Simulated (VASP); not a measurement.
## BaZrO3: NMR shieldings

Wanted: the shieldings and field gradients at the nuclei of BaZrO3. The cell has space group I4/mcm, a computed entry that need not be the common form of this compound. The start is a computed cell from the Materials Project.

Main program and level: VASP 6.6.1; LDA; plane waves and PAW (Ba_sv, Zr_sv, O), in the first sound run; inputs show where later runs differ.

## 1. Set-up

The structure is tetragonal, space group I4/mcm (No. 140). The conventional cell has a = 5.954 Å, b = 5.954 Å, c = 8.428 Å, α = 90.00°, β = 90.00°, γ = 90.00°. Nearest to Ba lie 12 O at 2.92 to 3.04 Å. Nearest to Zr lie 6 O at 2.11 Å. Nearest to O lie 2 Zr at 2.11 Å and 4 Ba at 2.92 to 3.04 Å. Nearest to O lie 2 Zr at 2.11 Å and 4 Ba at 2.98 Å. Farther neighbours and most contacts between anions are not listed.

Coordinates:

```xyz
10
Lattice="-2.9770 2.9770 4.2139 2.9770 -2.9770 4.2139 2.9770 2.9770 -4.2139" Properties=species:S:1:pos:R:3 pbc="T T T"
Ba    2.9770    0.0000    2.1070
Ba    0.0000    2.9770    2.1070
Zr    0.0000    0.0000    4.2139
Zr    0.0000    0.0000    0.0000
O     1.4252    1.5518    0.0000
O     1.5518    1.4252    4.2139
O    -1.4252    1.5518    4.2139
O     4.4021    1.4252    0.0000
O     0.0000    0.0000    2.1070
O     0.0000    0.0000    6.3209
```

## 2. Ground state

A ground-state run shows first whether the cell has a gap, which the response steps need; its size sets how fine their mesh has to be.

The input, INCAR:

```
SYSTEM = BaZrO3
PREC = Accurate
ENCUT = 520
EDIFF = 1E-07
NELM = 100
ISMEAR = 0
SIGMA = 0.01
LREAL = .FALSE.
ALGO = Normal
GGA = CA
NBANDS = 50
LORBIT = 11
LWAVE = .FALSE.
LCHARG = .FALSE.
KPAR = 4
```

The input, POSCAR:

```
BaZrO3
1.0
   -2.9769652050      2.9769652050      4.2139422900
    2.9769652050     -2.9769652050      4.2139422900
    2.9769652050      2.9769652050     -4.2139422900
Ba Zr O
2 2 6
Direct
    0.2500000000      0.7500000000      0.5000000000
    0.7500000000      0.2500000000      0.5000000000
    0.5000000000      0.5000000000      0.0000000000
    0.0000000000      0.0000000000      0.0000000000
    0.2606329300      0.2393670700      0.5000000000
    0.7393670700      0.7606329300      0.5000000000
    0.7606329300      0.2606329300      0.0212658600
    0.2393670700      0.7393670700      0.9787341400
    0.2500000000      0.2500000000      0.0000000000
    0.7500000000      0.7500000000      0.0000000000
```

The input, KPOINTS:

```
Automatic mesh
0
Gamma
5 5 5
0 0 0
```

The projector-augmented-wave data sets are Ba_sv, Zr_sv and O (PBE family, release 64).

Launch:

```bash
$ mpirun -np 4 vasp_std
```

The program printed:

```text
[banner, memory and clock lines left out]
running    4 mpi-ranks, on    1 nodes
 distrk:  each k-point on    1 cores,    4 groups
 distr:  one band on    1 cores,    1 groups

 POSCAR found type information on POSCAR BaZrO
 POSCAR found :  3 types and      10 ions
|                                                                             |
|               ----> ADVICE to this user running VASP <----                  |
|                                                                             |
|     You enforced a specific xc type in the INCAR file but a different       |
|     [... a line on the potential file left out ...]
|     I HOPE YOU KNOW WHAT YOU ARE DOING!                                     |
|                                                                             |

 LDA part: xc-table for (Slater(with rela. corr.)+CA(PZ))
 , standard interpolation
 POSCAR, INCAR and KPOINTS ok, starting setup
 FFT: planning ... GRIDC
 FFT: planning ... GRID_SOFT
 FFT: planning ... GRID
 WAVECAR not read
 entering main loop
       N       E                     dE             d eps       ncg     rms          rms(c)
DAV:   1     0.660256192114E+03    0.66026E+03   -0.42905E+04  1800   0.156E+03
DAV:   2    -0.522091262214E+02   -0.71247E+03   -0.68650E+03  2262   0.383E+02
DAV:   3    -0.103303045202E+03   -0.51094E+02   -0.50814E+02  2496   0.103E+02
DAV:   4    -0.105834601866E+03   -0.25316E+01   -0.25288E+01  2720   0.183E+01
DAV:   5    -0.105927791015E+03   -0.93189E-01   -0.93177E-01  2392   0.263E+00    0.404E+01
DAV:   6    -0.921365648202E+02    0.13791E+02   -0.77264E+01  2158   0.406E+01    0.192E+01
DAV:   7    -0.918700383032E+02    0.26653E+00   -0.71710E+00  2694   0.111E+01    0.111E+01
DAV:   8    -0.917323222130E+02    0.13772E+00   -0.77165E-01  2296   0.463E+00    0.939E-01
DAV:   9    -0.917261421949E+02    0.61800E-02   -0.11927E-01  2488   0.142E+00    0.725E-01
DAV:  10    -0.917265309964E+02   -0.38880E-03   -0.35275E-02  2174   0.112E+00    0.396E-01
DAV:  11    -0.917254138725E+02    0.11171E-02   -0.80088E-03  2120   0.531E-01    0.523E-02
DAV:  12    -0.917254127831E+02    0.10895E-05   -0.34291E-04  2336   0.950E-02    0.253E-02
DAV:  13    -0.917254155405E+02   -0.27574E-05   -0.17301E-05  2872   0.217E-02    0.370E-03
DAV:  14    -0.917254156171E+02   -0.76617E-07   -0.12616E-06  2352   0.523E-03    0.346E-03
DAV:  15    -0.917254156121E+02    0.49831E-08   -0.28853E-07  1784   0.272E-03
   1 F= -.91725416E+02 E0= -.91725416E+02  d E =-.540302E-16
```

Run time: 27 s. Hardware: 4 MPI ranks of Intel Xeon 6975P-C (Granite Rapids), shared host; peak memory 1.3 GiB.

The logs omit lines about the potential files and the build; timing stands in the text.

OUTCAR, selected parts (step 2):

```text
ion  position               nearest neighbor table
   1  0.250  0.750  0.500-   5 2.92   6 2.92   7 2.92   8 2.92   9 2.98  10 2.98   9 2.98  10 2.98
                             5 3.04   7 3.04   6 3.04   8 3.04   4 3.65   3 3.65   4 3.65   4 3.65
   2  0.750  0.250  0.500-   5 2.92   6 2.92   7 2.92   8 2.92   9 2.98  10 2.98  10 2.98   9 2.98
                             7 3.04   5 3.04   6 3.04   8 3.04   4 3.65   3 3.65   4 3.65   3 3.65
   3  0.500  0.500  0.000-   6 2.11   7 2.11   8 2.11   5 2.11  10 2.11   9 2.11   1 3.65   2 3.65
                             1 3.65   1 3.65   2 3.65   2 3.65   1 3.65   2 3.65
   4  0.000  0.000  0.000-   5 2.11   7 2.11   8 2.11   6 2.11  10 2.11   9 2.11   1 3.65   2 3.65
                             2 3.65   1 3.65   2 3.65   1 3.65   2 3.65   1 3.65
   5  0.261  0.239  0.500-   3 2.11   4 2.11   1 2.92   2 2.92   1 3.04   2 3.04
   6  0.739  0.761  0.500-   4 2.11   3 2.11   1 2.92   2 2.92   1 3.04   2 3.04
   7  0.761  0.261  0.021-   3 2.11   4 2.11   1 2.92   2 2.92   2 3.04   1 3.04
   8  0.239  0.739  0.979-   3 2.11   4 2.11   1 2.92   2 2.92   2 3.04   1 3.04
   9  0.250  0.250  0.000-   3 2.11   4 2.11   1 2.98   2 2.98   1 2.98   2 2.98
  10  0.750  0.750  0.000-   3 2.11   4 2.11   1 2.98   2 2.98   2 2.98   1 2.98

  LATTYP: Found a body centered tetragonal cell.
 ALAT       =     5.9539304100
 C/A-ratio  =     1.4155161380

 Subroutine GETGRP returns: Found 16 space group operations
 (whereof  8 operations were pure point group operations)

The static configuration has the point symmetry C_4h.
 The point group associated with its full space group is D_4h.

 Found     18 irreducible k-points:

   k-points           NKPTS =     18   k-points in BZ     NKDIM =     18   number of bands    NBANDS=     50

   dimension x,y,z NGX =    48 NGY =   48 NGZ =   48
   dimension x,y,z NGXF=    96 NGYF=   96 NGZF=   96

   ENCUT  =  520.0 eV  38.22 Ry    6.18 a.u.  11.08 11.08 11.08*2*pi/ulx,y,z

   NELECT =      80.0000    total number of electrons

 k-points in reciprocal lattice and weights: Automatic mesh
   0.00000000  0.00000000  0.00000000       0.008
   0.20000000  0.00000000 -0.00000000       0.064
   0.40000000  0.00000000 -0.00000000       0.064
   0.20000000  0.20000000 -0.00000000       0.064
   0.40000000  0.20000000  0.00000000       0.128
  -0.40000000  0.20000000  0.00000000       0.128
  -0.20000000  0.20000000  0.00000000       0.032
   0.40000000  0.40000000 -0.00000000       0.064
  -0.40000000  0.40000000  0.00000000       0.032
[...]
-0.40000000  0.40000000  0.40000000       0.032
  -0.40000000 -0.40000000  0.40000000       0.016

 average (electrostatic) potential at core
       1 -33.7129       2 -33.7129       3 -78.1360       4 -78.1360       5 -69.3779
       6 -69.3779       7 -69.3779       8 -69.3779       9 -69.3814      10 -69.3814

 E-fermi :   3.3520

 k-point     1 :       0.0000    0.0000    0.0000
  band No.  band energies     occupation
    ...
     36       3.0753      2.00000
     37       3.0788      2.00000
     38       3.2775      2.00000
     39       3.2989      2.00000
     40       3.2989      2.00000
     41       6.3606      0.00000
     42       6.3606      0.00000
     43       6.3718      0.00000
     44       7.8138      0.00000
     45       7.8831      0.00000
    ...

 k-point     2 :       0.2000    0.0000   -0.0000
  band No.  band energies     occupation
    ...
     36       2.8225      2.00000
     37       2.8293      2.00000
     38       3.0747      2.00000
     39       3.0801      2.00000
     40       3.1932      2.00000
     41       6.8075      0.00000
     42       6.8125      0.00000
     43       6.8230      0.00000
     44       8.3192      0.00000
     45       8.3788      0.00000
    ...

 k-point     3 :       0.4000    0.0000   -0.0000
  band No.  band energies     occupation
    ...
     36       2.5754      2.00000
     37       2.6410      2.00000
     38       2.7136      2.00000
     39       2.7287      2.00000
     40       2.9405      2.00000
     41       7.6645      0.00000
     42       7.6716      0.00000
     43       7.8905      0.00000
     44       8.6323      0.00000
     45       8.6329      0.00000
    ...

  Total       -5.5134223     -5.5134223     -5.5150013      0.0000000      0.0000000     -0.0000000
  in kB      -59.1337944    -59.1337944    -59.1507297      0.0000000      0.0000000     -0.0000000
  external PRESSURE =     -59.1394395 kB  Pullay stress =       0.0000000 kB

  energy-cutoff  :      520.00
  volume of cell :      149.38
      direct lattice vectors                 reciprocal lattice vectors
    -2.976965205  2.976965205  4.213942290     0.000000000  0.167956279  0.118653737
     2.976965205 -2.976965205  4.213942290     0.167956279  0.000000000  0.118653737
     2.976965205  2.976965205 -4.213942290     0.167956279  0.167956279  0.000000000

 POSITION                                       TOTAL-FORCE (eV/Angst)
 -----------------------------------------------------------------------------------
      2.97697     -0.00000      2.10697        -0.000000     -0.000000      0.000000
     -0.00000      2.97697      2.10697        -0.000000     -0.000000      0.000000
      0.00000      0.00000      4.21394        -0.000000     -0.000000      0.000000
      0.00000      0.00000      0.00000        -0.000000     -0.000000      0.000000
      1.42517      1.55179      0.00000         0.002698     -0.002698      0.000000
      1.55179      1.42517      4.21394        -0.002698      0.002698      0.000000
     -1.42517      1.55179      4.21394        -0.002698     -0.002698     -0.000000
      4.40214      1.42517      0.00000         0.002698      0.002698      0.000000
      0.00000      0.00000      2.10697        -0.000000     -0.000000      0.000000
      0.00000      0.00000      6.32091        -0.000000     -0.000000      0.000000
 -----------------------------------------------------------------------------------
    total drift:                               -0.000000     -0.000000     -0.000000

  FREE ENERGIE OF THE ION-ELECTRON SYSTEM (eV)
  ---------------------------------------------------
  free  energy   TOTEN  =       -91.7254156121 eV

  energy  without entropy=      -91.7254156121  energy(sigma->0) =      -91.72541561

 total charge
# of ion       s       p       d       tot
------------------------------------------
    1        1.994   5.598   0.272   7.864
    2        1.994   5.598   0.272   7.864
    3        2.201   6.078   1.432   9.710
    4        2.201   6.078   1.432   9.710
    5        1.548   3.453   0.000   5.000
    6        1.548   3.453   0.000   5.000
    7        1.548   3.453   0.000   5.000
    8        1.548   3.453   0.000   5.000
    9        1.548   3.452   0.000   5.000
   10        1.548   3.452   0.000   5.000
--------------------------------------------------
tot         17.676  44.065   3.407  65.148

[... 3 further parts left out ...]
```

The gap is read on the k-mesh alone, so it is an upper bound where the band edges lie off the mesh. Harder data sets than Ba_sv exist (the GW ones), and pressures, volumes and forces can shift noticeably with them. The PAW data sets were made with PBE, though LDA sets exist; this is a small mismatch.

Numbers from this step:

```yaml
free_energy_toten: -91.7254 eV
fermi_energy: 3.352 eV
pressure: -5.914 GPa
gap_on_the_k_mesh: 3.062 eV
least_direct_gap_on_the_k_mesh: 3.062 eV
```

The cell has a gap of 3.06 eV on this mesh and a pressure of -5.9 GPa, which holds the misfit of the given cell and coordinates with this functional, and any error of cutoff, mesh and data sets. Spin-orbit coupling is left out, which can shift or reorder these edges.

[end of part 1 of 3]

[Lines on the potential files, build, host, timing and source positions are cut from VASP's logs without a mark.]

[Logs are printed without paths, hosts, clocks, repeated set-up lines and the standing remarks that a program may print on its own settings, such as how far it seeks lower states.]

[Hosts, paths, dates, database ids (printed as entryN), source tags and the programs' standing remarks are cut or masked in the printed files.]
